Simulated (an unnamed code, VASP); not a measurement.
# Cross-check of Cu3Au (Auricupride) between VASP and the unnamed code

One calculation is typed for both programs; each brings its own data sets and cutoff. How far apart do they land? The cell is taken from a series of VASP runs on this material, whose earlier steps may have relaxed, scaled or displaced it; both programs get it as it stands.

Method: plane waves, with VASP 6.6.1 beside it; relaxation of cell and atoms at PBEsol, spin-orbit coupling, in the unnamed code.

## Step 1: Set-up

The structure is cubic, space group Pm-3m (No. 221). The conventional cell has a = 3.710 Å, b = 3.710 Å, c = 3.710 Å, α = 90.00°, β = 90.00°, γ = 90.00°. Nearest to Au lie 12 Cu at 2.62 Å. Cu has 4 Au at 2.62 Å and 8 Cu at 2.62 Å nearest. Farther neighbours are not listed.

Structure file:

```
Au Cu
1.0
     3.71037    0.00000    0.00000
     0.00000    3.71037    0.00000
     0.00000    0.00000    3.71037
Au Cu
1 3
Direct
  0.00000 0.00000 0.00000
  0.50000 0.50000 0.00000
  0.50000 0.00000 0.50000
  0.00000 0.50000 0.50000
```

## Step 2: VASP: relaxation of cell and atoms, PBEsol, spin-orbit coupling

The relaxed volume is the usual yardstick between codes: its relative difference is about their pressure difference at one cell divided by the bulk modulus.

Lines of VASP's logs that name or quote its potential files are left out.

File INCAR:

```
SYSTEM = Cu3Au
PREC = Accurate
ENCUT = 450
EDIFF = 1E-06
NELM = 100
ISMEAR = 1
SIGMA = 0.15
LREAL = .FALSE.
ALGO = Normal
GGA = PS
LNONCOLLINEAR = .TRUE.
MAGMOM = 0 0 0 0 0 0 0 0 0 0 0 0
NBANDS = 56
GGA_COMPAT = .FALSE.
LASPH = .TRUE.
LSORBIT = .TRUE.
LMAXMIX = 4
LORBIT = 11
LWAVE = .FALSE.
LCHARG = .FALSE.
KPAR = 8
IBRION = 2
NSW = 50
ISIF = 3
EDIFFG = -0.006
```

File POSCAR:

```
Cu3Au
1.0
    3.7103655597      0.0000000000      0.0000000000
    0.0000000000      3.7103655597      0.0000000000
    0.0000000000      0.0000000000      3.7103655597
Au Cu
1 3
Direct
    0.0000000000      0.0000000000      0.0000000000
    0.5000000000      0.5000000000      0.0000000000
    0.5000000000      0.0000000000      0.5000000000
    0.0000000000      0.5000000000      0.5000000000
```

File KPOINTS:

```
Automatic mesh
0
Gamma
8 8 8
0 0 0
```

The projector-augmented-wave data sets are Au and Cu (PBE family, release 64).

On the command line:

```
mpirun -np 8 vasp_ncl
```

Numbers of over 12 decimals in the logs are rounded to 6 here.

What it wrote:

```text
[banner, memory and clock lines left out]
running    8 mpi-ranks, on    1 nodes
 distrk:  each k-point on    1 cores,    8 groups
 distr:  one band on    1 cores,    1 groups

 POSCAR found type information on POSCAR AuCu
 POSCAR found :  2 types and       4 ions
|                                                                             |
|           W    W    AA    RRRRR   N    N  II  N    N   GGGG   !!!           |
|           W    W   A  A   R    R  NN   N  II  NN   N  G    G  !!!           |
|           W    W  A    A  R    R  N N  N  II  N N  N  G       !!!           |
|           W WW W  AAAAAA  RRRRR   N  N N  II  N  N N  G  GGG   !            |
|           WW  WW  A    A  R   R   N   NN  II  N   NN  G    G                |
|           W    W  A    A  R    R  N    N  II  N    N   GGGG   !!!           |
|                                                                             |
|     For optimal performance we recommend to set                             |
|       NCORE = 2 up to number-of-cores-per-socket                            |
|     NCORE specifies how many cores store one orbital (NPAR=cpu/NCORE).      |
|     This setting can greatly improve the performance of VASP for DFT.       |
|     The default, NCORE=1 might be grossly inefficient on modern             |
|     multi-core architectures or massively parallel machines. Do your        |
|     Unfortunately you need to use the default for GW and RPA                |
|     calculations (for HF NCORE is supported but not extensively tested      |
|     yet).                                                                   |
|                                                                             |

|                                                                             |
|               ----> ADVICE to this user running VASP <----                  |
|                                                                             |
|     You enforced a specific xc type in the INCAR file but a different       |
|     [... a line on the potential file left out ...]
|     I HOPE YOU KNOW WHAT YOU ARE DOING!                                     |
|                                                                             |

 LDA part: xc-table for (Slater+PW92), standard interpolation
 POSCAR, INCAR and KPOINTS ok, starting setup
 FFT: planning ... GRIDC
 FFT: planning ... GRID_SOFT
 FFT: planning ... GRID
 WAVECAR not read
 entering main loop
       N       E                     dE             d eps       ncg     rms          rms(c)
DAV:   1     0.431711704070E+03    0.43171E+03   -0.16994E+04  3984   0.230E+03
DAV:   2     0.459009682735E+02   -0.38581E+03   -0.36533E+03  3944   0.498E+02
DAV:   3    -0.176863354644E+02   -0.63587E+02   -0.59120E+02  4176   0.226E+02
DAV:   4    -0.206390523788E+02   -0.29527E+01   -0.29227E+01  5000   0.659E+01
DAV:   5    -0.206847356981E+02   -0.45683E-01   -0.45660E-01  5888   0.761E+00    0.183E+01
DAV:   6    -0.187295399700E+02    0.19552E+01   -0.26890E+01  4576   0.122E+02    0.823E+00
DAV:   7    -0.174235239977E+02    0.13060E+01   -0.68801E+00  4752   0.900E+01    0.545E+00
DAV:   8    -0.174030420315E+02    0.20482E-01   -0.53211E-01  5848   0.930E+00    0.378E+00
DAV:   9    -0.174128387874E+02   -0.97968E-02   -0.27255E-01  6448   0.125E+01    0.250E+00
DAV:  10    -0.173710177591E+02    0.41821E-01   -0.13139E-01  6264   0.978E+00    0.144E-01
DAV:  11    -0.173728872724E+02   -0.18695E-02   -0.20605E-02  4368   0.117E+00    0.368E-01
DAV:  12    -0.173725680794E+02    0.31919E-03   -0.52429E-04  6288   0.548E-01    0.150E-01
DAV:  13    -0.173725174449E+02    0.50634E-04   -0.28158E-04  6120   0.221E-01    0.189E-02
DAV:  14    -0.173725162817E+02    0.11632E-05   -0.35858E-05  4648   0.811E-02    0.661E-03
DAV:  15    -0.173725161027E+02    0.17899E-06   -0.75158E-07  2552   0.129E-02
   1 F= -.17372516E+02 E0= -.17371125E+02  d E =-.173725E+02  mag=    -0.0000     0.0000     0.0000
[...]
2 F= -.17372401E+02 E0= -.17370992E+02  d E =0.115263E-03  mag=    -0.0000    -0.0000     0.0000
[...]
3 F= -.17372515E+02 E0= -.17371120E+02  d E =0.137337E-05  mag=    -0.0000    -0.0000     0.0000
 curvature:  -0.16 expect dE=-0.635E-05 dE for cont linesearch -0.635E-05
 ZBRENT: interpolating
 opt :   0.1551  next Energy=   -17.372518 (dE=-0.171E-05)
 bond charge predicted
       N       E                     dE             d eps       ncg     rms          rms(c)
DAV:   1    -0.173725439258E+02   -0.28679E-04   -0.39483E-04  4584   0.371E-01    0.418E-02
DAV:   2    -0.173725262320E+02    0.17694E-04   -0.18450E-04  4448   0.343E-01    0.190E-02
DAV:   3    -0.173725176779E+02    0.85541E-05   -0.41216E-05  4624   0.199E-01    0.886E-03
DAV:   4    -0.173725170499E+02    0.62798E-06   -0.11651E-06  2616   0.239E-02
   4 F= -.17372517E+02 E0= -.17371124E+02  d E =-.947214E-06  mag=     0.0000    -0.0000     0.0000
 curvature:  -0.08 expect dE=-0.100E-06 dE for cont linesearch -0.100E-06
 trial: gam= 0.00000 g(F)=  0.699E-66 g(S)=  0.129E-05 ort =-0.137E-04 (trialstep = 0.831E+00)
 search vector abs. value=  0.129E-05
 reached required accuracy - stopping structural energy minimisation
```

Parts of OUTCAR (step 2):

```text
ion  position               nearest neighbor table
   1  0.000  0.000  0.000-   2 2.62   3 2.62   4 2.62   3 2.62   4 2.62   2 2.62   4 2.62   4 2.62
                             2 2.62   3 2.62   3 2.62   2 2.62
   2  0.500  0.500  0.000-   1 2.62   3 2.62   4 2.62   3 2.62   4 2.62   1 2.62   3 2.62   3 2.62
                             1 2.62   4 2.62   4 2.62   1 2.62
   3  0.500  0.000  0.500-   1 2.62   2 2.62   4 2.62   1 2.62   2 2.62   2 2.62   4 2.62   2 2.62
                             1 2.62   4 2.62   1 2.62   4 2.62
   4  0.000  0.500  0.500-   1 2.62   2 2.62   3 2.62   1 2.62   2 2.62   1 2.62   3 2.62   1 2.62
                             2 2.62   3 2.62   2 2.62   3 2.62

  LATTYP: Found a simple cubic cell.
 ALAT       =     3.7103655597

 Subroutine GETGRP returns: Found 48 space group operations
 (whereof 48 operations were pure point group operations)

The static configuration has the point symmetry O_h .

 Found     35 irreducible k-points:

   k-points           NKPTS =     35   k-points in BZ     NKDIM =     35   number of bands    NBANDS=     56

   dimension x,y,z NGX =    28 NGY =   28 NGZ =   28
   dimension x,y,z NGXF=    56 NGYF=   56 NGZF=   56

   ENCUT  =  450.0 eV  33.07 Ry    5.75 a.u.   6.42  6.42  6.42*2*pi/ulx,y,z

   NELECT =      44.0000    total number of electrons

 k-points in reciprocal lattice and weights: Automatic mesh
   0.00000000  0.00000000  0.00000000       0.002
   0.12500000  0.00000000  0.00000000       0.012
   0.25000000  0.00000000  0.00000000       0.012
   0.37500000  0.00000000  0.00000000       0.012
   0.50000000  0.00000000  0.00000000       0.006
   0.12500000  0.12500000  0.00000000       0.023
   0.25000000  0.12500000  0.00000000       0.047
   0.37500000  0.12500000  0.00000000       0.047
   0.50000000  0.12500000  0.00000000       0.023
[...]
0.50000000  0.50000000  0.37500000       0.012
   0.50000000  0.50000000  0.50000000       0.002

 average (electrostatic) potential at core
       1 -65.5492       2 -62.4112       3 -62.4112       4 -62.4112

 E-fermi :   8.5838

 k-point     1 :       0.0000    0.0000    0.0000
  band No.  band energies     occupation
    ...
     38       7.1924      1.00000
     39       7.1924      1.00000
     40       7.1924      1.00000
     41       7.3717      1.00000
     42       7.3717      1.00000
     43       9.2252     -0.00000
     44       9.2252     -0.00000
     45       9.8634     -0.00000
     46       9.8634     -0.00000
     47       9.8634     -0.00000
    ...

 k-point     2 :       0.1250    0.0000    0.0000
  band No.  band energies     occupation
    ...
     38       7.0199      1.00000
     39       7.1158      1.00000
     40       7.1158      1.00000
     41       7.2330      1.00000
     42       7.2330      1.00000
     43       8.6444      0.18720
     44       8.6444      0.18720
     45      10.0722     -0.00000
     46      10.0722     -0.00000
     47      10.4492     -0.00000
    ...

 k-point     3 :       0.2500    0.0000    0.0000
  band No.  band energies     occupation
    ...
     40       6.9670      1.00000
     41       7.0497      1.00000
     42       7.0497      1.00000
     43       7.1746      1.00000
     44       7.1746      1.00000
     45      11.2897     -0.00000
     46      11.2897     -0.00000
     47      11.7073      0.00000
     48      11.7073      0.00000
     49      15.4037      0.00000
    ...

  Total        0.0059770      0.0059770      0.0059770     -0.0000000     -0.0000000     -0.0000000
  in kB        0.1875422      0.1875422      0.1875422     -0.0000000     -0.0000000     -0.0000000
  external PRESSURE =       0.1875422 kB  Pullay stress =       0.0000000 kB

  energy-cutoff  :      450.00
  volume of cell :       51.06
      direct lattice vectors                 reciprocal lattice vectors
     3.709925246 -0.000000000 -0.000000000     0.269547210  0.000000000 -0.000000000
    -0.000000000  3.709925246  0.000000000     0.000000000  0.269547210 -0.000000000
     0.000000000  0.000000000  3.709925246     0.000000000 -0.000000000  0.269547210

 POSITION                                       TOTAL-FORCE (eV/Angst)
 -----------------------------------------------------------------------------------
      0.00000      0.00000      0.00000         0.000000     -0.000000      0.000000
      1.85496      1.85496      0.00000        -0.000000     -0.000000      0.000000
      1.85496     -0.00000      1.85496         0.000000      0.000000      0.000000
      0.00000      1.85496      1.85496        -0.000000      0.000000      0.000000
 -----------------------------------------------------------------------------------
    total drift:                                0.000000      0.000000      0.000000

  FREE ENERGIE OF THE ION-ELECTRON SYSTEM (eV)
  ---------------------------------------------------
  free  energy   TOTEN  =       -17.3725170499 eV

  energy  without entropy=      -17.3683367419  energy(sigma->0) =      -17.37112361

 reached required accuracy - stopping structural energy minimisation

 Spin-Orbit-Coupling matrix elements
 Ion:    1  E_soc:     -0.6495417
 Ion:    2  E_soc:     -0.0140249
 Ion:    3  E_soc:     -0.0140249
 Ion:    4  E_soc:     -0.0140249

 total charge
# of ion       s       p       d       tot
------------------------------------------
    1        0.659   0.521   8.642   9.822
    2        0.426   0.374   9.196   9.995
    3        0.426   0.374   9.196   9.995
    4        0.426   0.374   9.196   9.995
--------------------------------------------------
tot          1.936   1.643  36.229  39.808

 magnetization (x)
# of ion       s       p       d       tot
------------------------------------------
    1        0.000  -0.000  -0.000  -0.000
    2        0.000   0.000  -0.000  -0.000
    3        0.000   0.000   0.000   0.000
    4        0.000  -0.000  -0.000  -0.000
--------------------------------------------------
tot          0.000   0.000  -0.000  -0.000

 magnetization (y)
# of ion       s       p       d       tot
------------------------------------------
    1       -0.000   0.000   0.000   0.000
    2        0.000  -0.000   0.000   0.000
    3       -0.000  -0.000  -0.000  -0.000
    4       -0.000   0.000   0.000   0.000
--------------------------------------------------
tot         -0.000   0.000  -0.000  -0.000

 magnetization (z)
# of ion       s       p       d       tot
------------------------------------------
    1       -0.000  -0.000  -0.000  -0.000
    2        0.000  -0.000  -0.000  -0.000
    3        0.000   0.000  -0.000  -0.000
    4       -0.000   0.000  -0.000  -0.000
--------------------------------------------------
tot         -0.000   0.000  -0.000  -0.000

[... 3 further parts left out ...]
```

[end of part 1 of 2]

[Lines on the potential files, build, host, timing and source positions are cut from VASP's logs without a mark.]

[Logs are printed without paths, hosts, clocks, repeated set-up lines and the standing remarks that a program may print on its own settings, such as how far it seeks lower states.]

[Hosts, paths, dates, database ids (printed as entryN), source tags and the programs' standing remarks are cut or masked in the printed files.]
